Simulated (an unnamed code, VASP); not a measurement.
# Cross-check of HfSeS between VASP and the unnamed code, part 2 of 2

Wanted: the spread between two codes on one cell, functional and k mesh. The cell is taken from a series of runs on this material, whose earlier steps may have relaxed, scaled, displaced or heated it; both programs get it as it stands.

VASP 6.6.1 and the unnamed code.

So far: The structure; the unnamed code: zone-centre phonons, PBEsol with D4.

### Step 3. VASP: zone-centre phonons, PBEsol with D4

Level of this step: PBEsol with D4; plane waves and PAW (Hf_pv, Se, S) (VASP).

The same cell, functional, mesh and smearing now go to VASP, with its own data sets.

Lines of VASP's logs that name or quote its potential files are left out.

INCAR

```
SYSTEM = HfSeS
PREC = Accurate
ENCUT = 500
EDIFF = 1E-08
NELM = 120
ISMEAR = -1
SIGMA = 0.1
LREAL = .FALSE.
ALGO = Normal
GGA = PS
IVDW = 13
NELECT = 22.3
NBANDS = 17
LASPH = .TRUE.
LORBIT = 11
LWAVE = .FALSE.
LCHARG = .FALSE.
ISIF = 2
IBRION = 6
NFREE = 2
POTIM = 0.015
NSW = 1
GGA_COMPAT = .FALSE.
KPAR = 2
```

POSCAR

```
HfSeS
1.0
    3.6245334484     -0.0000002826      0.0000000000
   -1.8122664794      3.1389381845      0.0000000000
    0.0000000000      0.0000000000      5.8735382465
Hf Se S
1 1 1
Direct
    0.0000000000      0.0000000000      0.9872428837
    0.3333333333      0.6666666667      0.2646622932
    0.6666666667      0.3333333333      0.7480948231
```

KPOINTS

```
Automatic mesh
0
Gamma
12 12 6
0 0 0
```

PAW data sets: Hf_pv, Se and S (PBE family, release 64).

Run with:

```
$ mpirun -np 2 vasp_std
```

Numbers of over 12 decimals in the logs are rounded to 6 here.

The program printed:

```text
[banner, memory and clock lines left out]
running    2 mpi-ranks, on    1 nodes
 distrk:  each k-point on    1 cores,    2 groups
 distr:  one band on    1 cores,    1 groups

 POSCAR found type information on POSCAR HfSeS
 POSCAR found :  3 types and       3 ions
|                                                                             |
|               ----> ADVICE to this user running VASP <----                  |
|                                                                             |
|     You enforced a specific xc type in the INCAR file but a different       |
|     [... a line on the potential file left out ...]
|     I HOPE YOU KNOW WHAT YOU ARE DOING!                                     |
|                                                                             |

 LDA part: xc-table for (Slater+PW92), standard interpolation
 POSCAR, INCAR and KPOINTS ok, starting setup
 FFT: planning ... GRIDC
 FFT: planning ... GRID_SOFT
 FFT: planning ... GRID
 WAVECAR not read
 entering main loop
       N       E                     dE             d eps       ncg     rms          rms(c)
DAV:   1     0.899054058402E+02    0.89905E+02   -0.10724E+04  3400   0.112E+03
DAV:   2    -0.181321444538E+02   -0.10804E+03   -0.10562E+03  4521   0.238E+02
DAV:   3    -0.229926661686E+02   -0.48605E+01   -0.48408E+01  4514   0.439E+01
DAV:   4    -0.230424124534E+02   -0.49746E-01   -0.49717E-01  4689   0.519E+00
DAV:   5    -0.230432500879E+02   -0.83763E-03   -0.83744E-03  4651   0.619E-01BRMIX: very serious problems
 the old and the new charge density differ
 old charge density:    22.00000 new   22.30000
BRMIX: very serious problems
 the old and the new charge density differ
 old charge density:    22.00000 new   22.30000
    0.511E+01
DAV:   6    -0.218759403550E+02    0.11673E+01   -0.33694E+00  3935   0.876E+00    0.361E+01
DAV:   7    -0.218166707197E+02    0.59270E-01   -0.12554E+00  4461   0.653E+00    0.316E+00
DAV:   8    -0.217757302980E+02    0.40940E-01   -0.17131E-01  3960   0.251E+00    0.164E+00
DAV:   9    -0.217727874813E+02    0.29428E-02   -0.24109E-02  4521   0.902E-01    0.454E-01
DAV:  10    -0.217729036406E+02   -0.11616E-03   -0.20798E-03  4246   0.256E-01    0.239E-01
DAV:  11    -0.217729461830E+02   -0.42542E-04   -0.17669E-04  4476   0.841E-02    0.196E-01
DAV:  12    -0.217729271030E+02    0.19080E-04   -0.55095E-05  4033   0.415E-02    0.450E-02
DAV:  13    -0.217729270005E+02    0.10250E-06   -0.74332E-06  4715   0.157E-02    0.898E-03
DAV:  14    -0.217729270139E+02   -0.13331E-07   -0.41360E-07  4374   0.405E-03    0.246E-03
DAV:  15    -0.217729270154E+02   -0.14957E-08   -0.52405E-08  4586   0.138E-03
   1 F= -.22297990E+02 E0= -.22281851E+02  d E =-.322777E-01
[... from here on, the cycles between the ionic steps are left out ...]
   2 F= -.22297260E+02 E0= -.22281106E+02  d E =-.323084E-01
   3 F= -.22297260E+02 E0= -.22281106E+02  d E =-.323084E-01
   5 F= -.22294031E+02 E0= -.22277768E+02  d E =-.325244E-01
   6 F= -.22297474E+02 E0= -.22281332E+02  d E =-.322841E-01
   7 F= -.22297474E+02 E0= -.22281332E+02  d E =-.322841E-01
   8 F= -.22297250E+02 E0= -.22281154E+02  d E =-.321930E-01
   9 F= -.22296266E+02 E0= -.22280077E+02  d E =-.323770E-01
  10 F= -.22297350E+02 E0= -.22281210E+02  d E =-.322786E-01
  11 F= -.22297350E+02 E0= -.22281210E+02  d E =-.322786E-01
  12 F= -.22294297E+02 E0= -.22277994E+02  d E =-.326072E-01
 Finite differences progress:
  Degree of freedom:   6/  6
  Displacement:        1/  2
  Total:              11/ 12
 bond charge predicted
       N       E                     dE             d eps       ncg     rms          rms(c)
DAV:   1    -0.217713966244E+02   -0.21663E-02   -0.97751E-01  3403   0.457E+00    0.961E-01
DAV:   2    -0.217744750921E+02   -0.30785E-02   -0.38376E-02  4556   0.113E+00    0.508E-01
DAV:   3    -0.217743354626E+02    0.13963E-03   -0.69745E-04  4306   0.166E-01    0.220E-01
DAV:   4    -0.217743156947E+02    0.19768E-04   -0.17079E-04  4400   0.660E-02    0.720E-02
DAV:   5    -0.217743150770E+02    0.61770E-06   -0.10155E-05  4483   0.191E-02    0.188E-02
DAV:   6    -0.217743140058E+02    0.10713E-05   -0.21023E-06  4255   0.804E-03    0.120E-02
DAV:   7    -0.217743138444E+02    0.16134E-06   -0.12376E-06  3999   0.540E-03    0.401E-03
DAV:   8    -0.217743138239E+02    0.20538E-07   -0.21058E-07  4030   0.263E-03    0.128E-03
DAV:   9    -0.217743138379E+02   -0.14055E-07   -0.12772E-08  2407   0.752E-04    0.518E-04
DAV:  10    -0.217743138417E+02   -0.37751E-08   -0.25744E-09  1936   0.323E-04
  13 F= -.22299371E+02 E0= -.22283383E+02  d E =-.319764E-01
 Finite differences progress:
  Degree of freedom:   6/  6
  Displacement:        2/  2
  Total:              12/ 12
```

OUTCAR, selected parts (step 3):

```text
NELECT = 22.3

 ion  position               nearest neighbor table
   1  0.000  0.000  0.987-   3 2.52   3 2.52   3 2.52   2 2.65   2 2.65   2 2.65
   2  0.333  0.667  0.265-   1 2.65   1 2.65   1 2.65
   3  0.667  0.333  0.748-   1 2.52   1 2.52   1 2.52

  LATTYP: Found a hexagonal cell.
 ALAT       =     3.6245334484
 C/A-ratio  =     1.6204949768

 Subroutine GETGRP returns: Found  6 space group operations
 (whereof  6 operations were pure point group operations)

The static configuration has the point symmetry C_3v.

 Found    100 irreducible k-points:

   k-points           NKPTS =    100   k-points in BZ     NKDIM =    100   number of bands    NBANDS=     17

   dimension x,y,z NGX =    28 NGY =   28 NGZ =   48
   dimension x,y,z NGXF=    56 NGYF=   56 NGZF=   96

   ENCUT  =  500.0 eV  36.75 Ry    6.06 a.u.   6.61  6.61 10.71*2*pi/ulx,y,z

 k-points in reciprocal lattice and weights: Automatic mesh
   0.00000000  0.00000000  0.00000000       0.001
   0.08333333  0.00000000  0.00000000       0.007
   0.16666667 -0.00000000  0.00000000       0.007
   0.25000000  0.00000000  0.00000000       0.007
   0.33333333  0.00000000  0.00000000       0.007
   0.41666667  0.00000000  0.00000000       0.007
   0.50000000  0.00000000  0.00000000       0.003
   0.08333333  0.08333333  0.00000000       0.007
   0.16666667  0.08333333  0.00000000       0.014
[...]
0.33333333  0.25000000  0.50000000       0.014
   0.33333333  0.33333333  0.50000000       0.002

 average (electrostatic) potential at core
       1 -38.3481       2 -53.5173       3 -87.2238

 E-fermi :   4.7196

 k-point     1 :       0.0000    0.0000    0.0000
  band No.  band energies     occupation
    ...
      7       0.9255      2.00000
      8       0.9255      2.00000
      9       3.7634      1.99986
     10       3.8659      1.99961
     11       3.8659      1.99961
     12       5.4869      0.00093
     13       5.4869      0.00093
     14       5.7985      0.00004
     15       8.4720      0.00000
     16       8.6926      0.00000
    ...

 k-point     2 :       0.0833    0.0000    0.0000
  band No.  band energies     occupation
    ...
      7       0.7949      2.00000
      8       0.9610      2.00000
      9       3.2043      2.00000
     10       3.6124      1.99997
     11       3.7404      1.99989
     12       5.4773      0.00102
     13       5.7583      0.00006
     14       5.9643      0.00001
     15       8.3225      0.00000
     16       8.6998      0.00000
    ...

 k-point     3 :       0.1667   -0.0000    0.0000
  band No.  band energies     occupation
    ...
      7       0.5089      2.00000
      8       1.0466      2.00000
      9       2.0062      2.00000
     10       3.1574      2.00000
     11       3.5061      1.99999
     12       5.2383      0.01111
     13       6.2454      0.00000
     14       6.3098      0.00000
     15       8.4592      0.00000
     16       8.8158      0.00000
    ...

  DFT-D4 for vdW energy calculation

  Edisp (eV):   -0.52506

  Total       1.75524     1.75524     2.93179     0.00000     0.00000     0.00000
  in kB      42.08352    42.08352    70.29239     0.00000     0.00000     0.00000
  external pressure =       51.49 kB  Pullay stress =        0.00 kB

  energy-cutoff  :      500.00
  volume of cell :       66.82
      direct lattice vectors                 reciprocal lattice vectors
     3.624533448 -0.000000283  0.000000000     0.275897590  0.159289519  0.000000000
    -1.812266479  3.138938185  0.000000000     0.000000025  0.318579082  0.000000000
     0.000000000  0.000000000  5.873538246     0.000000000  0.000000000  0.170255127

 POSITION                                       TOTAL-FORCE (eV/Angst)
 -----------------------------------------------------------------------------------
      0.00000      0.00000      5.79861         0.000000      0.000000      0.014733
      0.00000      2.09263      1.55450         0.000000      0.000000      0.001042
      1.81227      1.04631      4.37896        -0.000000     -0.000000     -0.015775
 -----------------------------------------------------------------------------------
    total drift:                                0.000000      0.000000      0.000193

  FREE ENERGIE OF THE ION-ELECTRON SYSTEM (eV)
  ---------------------------------------------------
  free  energy   TOTEN  =       -22.2993711672 eV

  energy  without entropy=      -22.2673947752  energy(sigma->0) =      -22.28338297

 Eigenvectors and eigenvalues of the dynamical matrix
 ----------------------------------------------------

   1 f  =    9.438749 THz    59.305409 2PiTHz  314.842776 cm-1    39.035512 meV
             X         Y         Z           dx          dy          dz
      0.000000  0.000000  5.798609    -0.000000    0.000000   -0.357236
      0.000000  2.092625  1.554504    -0.000000    0.000000   -0.056951
      1.812267  1.046313  4.393964     0.000000   -0.000000    0.932276

   2 f  =    6.983318 THz    43.877484 2PiTHz  232.938430 cm-1    28.880671 meV
             X         Y         Z           dx          dy          dz
      0.000000  0.000000  5.798609     0.154415    0.210216   -0.000000
      0.000000  2.092625  1.554504     0.123298    0.167854    0.000000
      1.812267  1.046313  4.393964    -0.558052   -0.759714   -0.000000

   3 f  =    6.983318 THz    43.877484 2PiTHz  232.938430 cm-1    28.880671 meV
             X         Y         Z           dx          dy          dz
      0.000000  0.000000  5.798609     0.210216   -0.154415    0.000000
      0.000000  2.092625  1.554504     0.167854   -0.123298   -0.000000
      1.812267  1.046313  4.393964    -0.759714    0.558052    0.000000

   4 f  =    6.812457 THz    42.803933 2PiTHz  227.239121 cm-1    28.174048 meV
             X         Y         Z           dx          dy          dz
      0.000000  0.000000  5.798609     0.000000   -0.000000   -0.505884
      0.000000  2.092625  1.554504     0.000000   -0.000000    0.850855
      1.812267  1.046313  4.393964    -0.000000    0.000000   -0.141871

   5 f  =    4.195951 THz    26.363935 2PiTHz  139.961844 cm-1    17.353049 meV
             X         Y         Z           dx          dy          dz
      0.000000  0.000000  5.798609     0.332430    0.452560   -0.000000
      0.000000  2.092625  1.554504    -0.489587   -0.666510   -0.000000
      1.812267  1.046313  4.393964    -0.016187   -0.022036   -0.000000

   6 f  =    4.195951 THz    26.363935 2PiTHz  139.961844 cm-1    17.353049 meV
             X         Y         Z           dx          dy          dz
      0.000000  0.000000  5.798609     0.452560   -0.332430    0.000000
      0.000000  2.092625  1.554504    -0.666510    0.489587    0.000000
      1.812267  1.046313  4.393964    -0.022036    0.016187    0.000000

   7 f/i=    0.000589 THz     0.003703 2PiTHz    0.019660 cm-1     0.002438 meV
             X         Y         Z           dx          dy          dz
      0.000000  0.000000  5.798609    -0.000000   -0.000000   -0.785152
      0.000000  2.092625  1.554504    -0.000000   -0.000000   -0.522305
      1.812267  1.046313  4.393964    -0.000000   -0.000000   -0.332766

   8 f/i=    0.001075 THz     0.006756 2PiTHz    0.035866 cm-1     0.004447 meV
             X         Y         Z           dx          dy          dz
      0.000000  0.000000  5.798609    -0.785168   -0.012469    0.000000
      0.000000  2.092625  1.554504    -0.522132   -0.008292    0.000000
      1.812267  1.046313  4.393964    -0.332621   -0.005282    0.000000

   9 f/i=    0.001075 THz     0.006756 2PiTHz    0.035866 cm-1     0.004447 meV
             X         Y         Z           dx          dy          dz
      0.000000  0.000000  5.798609    -0.012469    0.785168   -0.000000
      0.000000  2.092625  1.554504    -0.008292    0.522132   -0.000000
      1.812267  1.046313  4.393964    -0.005282    0.332621   -0.000000

 ELASTIC MODULI CONTR FROM IONIC RELAXATION (kBar)
 Direction    XX          YY          ZZ          XY          YZ          ZX
 --------------------------------------------------------------------------------
 XX        -461.7921   -253.5934   -600.2046     -0.0000    262.0668      0.0001
 YY        -253.5934   -461.7921   -600.2046     -0.0000   -262.0668     -0.0001
 ZZ        -600.2046   -600.2046  -1032.2044     -0.0000      0.0000      0.0000
 XY          -0.0000     -0.0000     -0.0000   -104.0994     -0.0001    262.0666
 YZ         262.0668   -262.0668      0.0000     -0.0001   -670.8288     -0.0000
 ZX           0.0001     -0.0001      0.0000    262.0666     -0.0000   -670.8277
 --------------------------------------------------------------------------------

 total charge
# of ion       s       p       d       tot
------------------------------------------
    1        0.315   6.520   1.582   8.417
    2        1.466   2.434   0.039   3.939
    3        1.337   2.427   0.000   3.764
--------------------------------------------------
tot          3.118  11.382   1.621  16.120

[... 3 further parts left out ...]
```

CONTCAR:

```
HfSeS
   1.00000000000000
     3.6245334483999998   -0.0000002826000000    0.0000000000000000
    -1.8122664794000001    3.1389381845000002    0.0000000000000000
     0.0000000000000000    0.0000000000000000    5.8735382464999999
  Hf              Se              S
     1     1     1
Direct
     0.0000000000000000    0.0000000000000000    0.9872428836999987
     0.3333333332999970    0.6666666667000030    0.2646622931999971
     0.6666666667000032    0.3333333332999971    0.7455409961952456
```

The cell is charged against a uniform background.

Levels, forces or a CONTCAR printed for this step are those of its last displaced cell, not of the structure at rest.

### Step 4. Differences

Known differences besides the potentials themselves: the cutoff is 420 eV in the unnamed code and 500 eV in VASP; the unnamed code makes its cores anew for this functional, VASP keeps those of its PBE data sets; the unnamed code takes the dispersion share of the force constants at frozen C6 weights, VASP differentiates the full forces; VASP uses finite displacements, the unnamed code perturbation theory. Total energies have different zeros and are not compared.

Both answers:

| quantity | unnamed code | VASP | difference |
| --- | --- | --- | --- |
| optical mode 1 to 2 (cm⁻¹) | 139.9 | 140.0 | -0.02 % |
| optical mode 3 (cm⁻¹) | 226.9 | 227.2 | -0.16 % |
| optical mode 4 to 5 (cm⁻¹) | 233.0 | 232.9 | +0.04 % |
| optical mode 6 (cm⁻¹) | 313.9 | 314.8 | -0.29 % |

Modes are paired by rising frequency, not by their patterns, so a pair may set unlike modes beside each other; they are those without the splitting of longitudinal modes. The cell carries a charge of -0.3 e against a uniform background, so its pressure also hangs on how the neutralising background is counted, and in a defect's cell a gap may be the spacing between its levels.

### Step 5. What came out

```
r.m.s. difference of the optical zone-centre modes, each program's sorted by frequency (zone-centre phonons, PBEsol with D4) : 0.40 cm⁻¹
```

What this shows: The r.m.s. difference of the optical zone-centre modes, each program's sorted by frequency is 0.40 cm⁻¹ (zone-centre phonons, PBEsol with D4). The data sets hold unlike numbers of valence electrons (48.3 in the unnamed code and 22.3 in VASP), so part of the differences may come from the potentials. Such differences can come from data sets, numerical settings and the points named under the comparisons, not from the functional's error against experiment.

[Lines on the potential files, build, host, timing and source positions are cut from VASP's logs without a mark.]

[Logs are printed without paths, hosts, clocks, repeated set-up lines and the standing remarks that a program may print on its own settings, such as how far it seeks lower states.]

[Hosts, paths, dates, database ids (printed as entryN), source tags and the programs' standing remarks are cut or masked in the printed files.]

[VASP runs that did not converge can be left out without a line of their own.]
